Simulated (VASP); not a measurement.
# ZnPt (Pmmm) in VASP: further runs, part 2 of 2

VASP 6.6.1. The steps go on from the part before.

### 4 Single point, PBEsol (strain -0.0750 x Voigt [1, 0, 0, 0, 0, 0])

INCAR reads:

```
SYSTEM = ZnPt
ALGO     = Fast           ! electronic algorithm
EDIFF    = 1E-6           ! SCF threshold, eV
ENCUT    = 520            ! plane-wave cutoff, eV
GGA      = PS             ! functional
ISIF     = 2              ! what is computed and relaxed
ISMEAR   = 0              ! smearing method
LASPH    = .TRUE.         ! aspherical terms in the spheres
LCHARG   = .TRUE.         ! write CHGCAR
LELF     = .TRUE.         ! ELF
LREAL    = .FALSE.        ! projectors in reciprocal space
LVHAR    = .TRUE.       
LWAVE    = .FALSE.        ! write WAVECAR
NBANDS   = 18             ! bands
NELM     = 80             ! most SCF steps
PREC     = Accurate       ! precision mode
SIGMA    = 0.15           ! smearing width, eV
```

KPOINTS reads:

```
k-points
0
G
  16 16 14
  0 0 0
```

POSCAR reads:

```
ZnPt
1.0
    2.6492000000      0.0000000000      0.0000000000
    0.0000000000      2.8640000000      0.0000000000
    0.0000000000      0.0000000000      3.5100000000
Zn Pt
1 1
Direct
    0.5000000000      0.5000000000      0.5000000000
    0.0000000000      0.0000000000      0.0000000000
```

Potentials or basis: VASP PAW PBE potentials, release 64 (Zn, Pt).

Launch:

```bash
> cat potpaw_PBE.64/Zn/POTCAR potpaw_PBE.64/Pt/POTCAR > POTCAR
> mpirun -np 1 vasp_std > vasp.out
```

OUTCAR:

```text
SYSTEM = ZnPt
   EDIFF = 1E-6
   ENCUT = 520
   GGA = PS
   ISIF = 2
   ISMEAR = 0
   LASPH = .TRUE.
   LREAL = .FALSE.
   NELM = 80
   PREC = Accurate

 ion  position               nearest neighbor table
   1  0.500  0.500  0.500-   2 2.62   2 2.62   2 2.62   2 2.62   2 2.62   2 2.62   2 2.62   2 2.62

   2  0.000  0.000  0.000-   1 2.62   1 2.62   1 2.62   1 2.62   1 2.62   1 2.62   1 2.62   1 2.62

  LATTYP: Found a simple orthorhombic cell.
 ALAT       =     2.6492000000
 B/A-ratio  =     1.0810810811
 C/A-ratio  =     1.3249282802

  Lattice vectors:

 A1 = (   2.6492000000,   0.0000000000,   0.0000000000)
 A2 = (   0.0000000000,   2.8640000000,   0.0000000000)
 A3 = (   0.0000000000,   0.0000000000,   3.5100000000)

Analysis of symmetry for initial positions (statically):
=====================================================================
 Subroutine PRICEL returns:
 Original cell was already a primitive cell.

 Routine SETGRP: Setting up the symmetry group for a
 simple orthorhombic supercell.

 Subroutine GETGRP returns: Found  8 space group operations
 (whereof  8 operations were pure point group operations)
 out of a pool of  8 trial point group operations.

The static configuration has the point symmetry D_2h.

Analysis of symmetry for dynamics (positions and initial velocities):
=====================================================================
 Subroutine PRICEL returns:
 Original cell was already a primitive cell.

 Routine SETGRP: Setting up the symmetry group for a
 simple orthorhombic supercell.

 Subroutine GETGRP returns: Found  8 space group operations
 (whereof  8 operations were pure point group operations)
 out of a pool of  8 trial point group operations.

The dynamic configuration has the point symmetry D_2h.

 Subroutine INISYM returns: Found  8 space group operations
 (whereof  8 operations are pure point group operations),
[... 112 lines left out ...]
   EFERMI_NEDOS =   21; number of points for ismear=-14 and -15
   IALGO  =     68    algorithm
   IMIX   =      4    mixing-type and parameters
     AMIX     =   0.40;   BMIX     =  1.00
     AMIX_MAG =   1.60;   BMIX_MAG =  1.00
  volume/ion in A,a.u.               =      13.32        89.86
  Fermi-wavevector in a.u.,A,eV,Ry     =   1.536093  2.902794 32.104047  2.359581
  Thomas-Fermi vector in A             =   2.642790
   LORBIT       =      0    0 simple, 1 ext, 2 COOP (PROOUT), +10 PAW based schemes
   GGA     = PS    functional components
   LHFCALC =     F    Hartree Fock is set to
   AEXX    =    0.0000 exact exchange contribution
   IVDW    =     0    specifies the selected vdW correction
   LEPSILON=     F    determine dielectric tensor
   LRPA    =     F    only Hartree local field effects (RPA)
 non-spin polarized calculation
 RMM-DIIS sequential band-by-band and
 Gauss-broadening in eV      SIGMA  =   0.15
  energy-cutoff  :      520.00
  volume of cell :       26.63
 maximum number of plane-waves:       746
 NGX is ok and might be reduce to    20
   NGX =  9   NGY = 11   NGZ = 13

 number of electron      22.0000018 magnetization

 Free energy of the ion-electron system (eV)
  ---------------------------------------------------
  ext. energy  EPLUGINS =         0.00000000
  ---------------------------------------------------
  free energy    TOTEN  =        -9.54285598 eV

  energy without entropy =       -9.53748234  energy(sigma->0) =       -9.54016916

 E-fermi :   8.2698     XC(G=0): -13.4222

 val. band max:        8.2679724923   @ k =   0.2500   0.0625   0.3571
 cond. band min:       8.2716444811   @ k =   0.0000   0.4375   0.3571
 fundamental gap:      0.0036719888
 Fermi energy:         8.2697885149

 k-point     1 :       0.0000    0.0000    0.0000
  band No.  band energies     occupation
      1      -2.8856      2.00000
      2       0.0678      2.00000
      3       0.1998      2.00000
      4       1.0291      2.00000
      5       1.2583      2.00000
      6       1.4668      2.00000
[... 481 lines left out ...]
      5       1.1592      2.00000
      6       1.2772      2.00000
[... 10 lines left out ...]
     17      24.1131      0.00000
     18      25.8746      0.00000

 [... further k-points ...]

------------------------ aborting loop because EDIFF is reached ----------------------------------------

  FORCE on cell =-STRESS in cart. coord.  units (eV):
  Direction    XX          YY          ZZ          XY          YZ          ZX
  --------------------------------------------------------------------------------------
  -------------------------------------------------------------------------------------
  Total        4.6426266      0.5267893      1.4736917      0.0000000      0.0000000      0.0000000
  in kB      279.3054809     31.6922201     88.6588987      0.0000000      0.0000000      0.0000000
  external PRESSURE =     133.2188666 kB  Pullay stress =       0.0000000 kB

 VOLUME and BASIS-vectors are now :
 -----------------------------------------------------------------------------
  energy-cutoff  :      520.00
  volume of cell :       26.63
      direct lattice vectors                 reciprocal lattice vectors
     2.649200000  0.000000000  0.000000000     0.377472445  0.000000000  0.000000000
     0.000000000  2.864000000  0.000000000     0.000000000  0.349162011  0.000000000
     0.000000000  0.000000000  3.510000000     0.000000000  0.000000000  0.284900285

 POSITION                                       TOTAL-FORCE (eV/Angst)
 -----------------------------------------------------------------------------------
      1.32460      1.43200      1.75500         0.000000      0.000000      0.000000
      0.00000      0.00000      0.00000         0.000000      0.000000      0.000000
 -----------------------------------------------------------------------------------
    total drift:                               -0.000000      0.000000      0.000000

  FREE ENERGIE OF THE ION-ELECTRON SYSTEM (eV)
  ---------------------------------------------------
  free  energy   TOTEN  =        -9.5428559834 eV

  energy  without entropy=       -9.5374823407  energy(sigma->0) =       -9.54016916
```

OSZICAR:

```text
N       E                     dE             d eps       ncg     rms          rms(c)
DAV:   1     0.119453283995E+03    0.11945E+03   -0.11169E+04 24458   0.168E+03
DAV:   2    -0.454692945974E+01   -0.12400E+03   -0.11785E+03 23774   0.309E+02
DAV:   3    -0.998829719008E+01   -0.54414E+01   -0.53828E+01 25944   0.672E+01
DAV:   4    -0.100388493102E+02   -0.50552E-01   -0.50530E-01 25938   0.568E+00
DAV:   5    -0.100394600480E+02   -0.61074E-03   -0.61072E-03 25290   0.682E-01    0.130E+01
RMM:   6    -0.960145237129E+01    0.43801E+00   -0.78554E-01 25732   0.905E+00    0.693E+00
RMM:   7    -0.955309904838E+01    0.48353E-01   -0.69154E-02 26486   0.247E+00    0.239E+00
RMM:   8    -0.954465652609E+01    0.84425E-02   -0.19211E-02 27453   0.131E+00    0.654E-01
RMM:   9    -0.954291437937E+01    0.17421E-02   -0.47490E-03 28935   0.859E-01    0.116E-01
RMM:  10    -0.954285864191E+01    0.55737E-04   -0.54460E-04 28176   0.217E-01    0.439E-02
RMM:  11    -0.954285584718E+01    0.27947E-05   -0.10984E-04 28813   0.898E-02    0.188E-02
RMM:  12    -0.954285596752E+01   -0.12034E-06   -0.24322E-05 29585   0.345E-02    0.998E-03
RMM:  13    -0.954285598340E+01   -0.15883E-07   -0.37455E-06 19848   0.135E-02
   1 F= -.95428560E+01 E0= -.95401692E+01  d E =-.537364E-02
```

stdout:

```text
POSCAR found type information on POSCAR ZnPt
 POSCAR found :  2 types and       2 ions
 scaLAPACK will be used
 -----------------------------------------------------------------------------
|                                                                             |
|                                                                             |
|     You enforced a specific xc type in the INCAR file but a different       |
|     I HOPE YOU KNOW WHAT YOU ARE DOING!                                     |
|                                                                             |
 -----------------------------------------------------------------------------

 LDA part: xc-table for (Slater+PW92), standard interpolation
 POSCAR, INCAR and KPOINTS ok, starting setup
 FFT: planning ... GRIDC
 FFT: planning ... GRID_SOFT
 FFT: planning ... GRID
 WAVECAR not read
 entering main loop
WARNING in EDDRMM: call to ZHEGV failed, returncode =   6  3     16
WARNING in EDDRMM: call to ZHEGV failed, returncode =   8  4     17
WARNING in EDDRMM: call to ZHEGV failed, returncode =   8  4     17
WARNING in EDDRMM: call to ZHEGV failed, returncode =   8  4     18
WARNING in EDDRMM: call to ZHEGV failed, returncode =   8  4     18
WARNING in EDDRMM: call to ZHEGV failed, returncode =   8  4     17
WARNING in EDDRMM: call to ZHEGV failed, returncode =   8  4     18
WARNING in EDDRMM: call to ZHEGV failed, returncode =   8  4     17
WARNING in EDDRMM: call to ZHEGV failed, returncode =   8  4     17
```

It took 5.1 min on 1 thread of Oxide Virtual Turin-like, shared host; peak memory 0.39 GiB.

Results:

```yaml
Free_energy: -9.5429 eV
Pressure: 13.3 GPa
Band_gap_on_the_k_mesh: zero (bands 11 and 12 overlap by 5.46 eV)
```

Caveat: the cell differs from its parent crystal (strain -0.0750 x Voigt [1, 0, 0, 0, 0, 0]); the stress differs along the axes, from 3 to 28 GPa; the PAW data sets were made with another functional, which shifts forces and pressure a little; spin-orbit coupling is left out, which moves the levels of the heavy elements.

### 5 Summary

```csv
cell,further INCAR settings,gap on the mesh (eV),pressure (GPa)
"a = 3.007, b = 2.864, c = 3.510 Å, 2 atoms",ALGO = Fast; EDIFF = 1e-06; NBANDS = 18,none,-12.7
"a = 3.079, b = 2.864, c = 3.510 Å, 2 atoms",ALGO = Fast; EDIFF = 1e-07; NBANDS = 18,none,-15.4
"a = 2.649, b = 2.864, c = 3.510 Å, 2 atoms",ALGO = Fast; EDIFF = 1e-06; NBANDS = 18,none,13.3
```

Alike in all rows: task single point; level PBEsol; potentials or basis VASP PAW PBE potentials, release 64 (Zn, Pt); no spin polarisation; k mesh 16 × 16 × 14; cutoff (eV) 520; smearing gaussian 0.15 eV.

Caveats: the PAW data sets were made with another functional, which shifts forces and pressure a little; spin-orbit coupling is left out, which moves the levels of the heavy elements; the stress differs along the axes, from -17 to -10 GPa (at least some runs); the stress differs along the axes, from -21 to -11 GPa (at least some runs); the stress differs along the axes, from 3 to 28 GPa (at least some runs).

Total energies depend on the potentials used, so only differences within one code and one set of settings carry meaning.
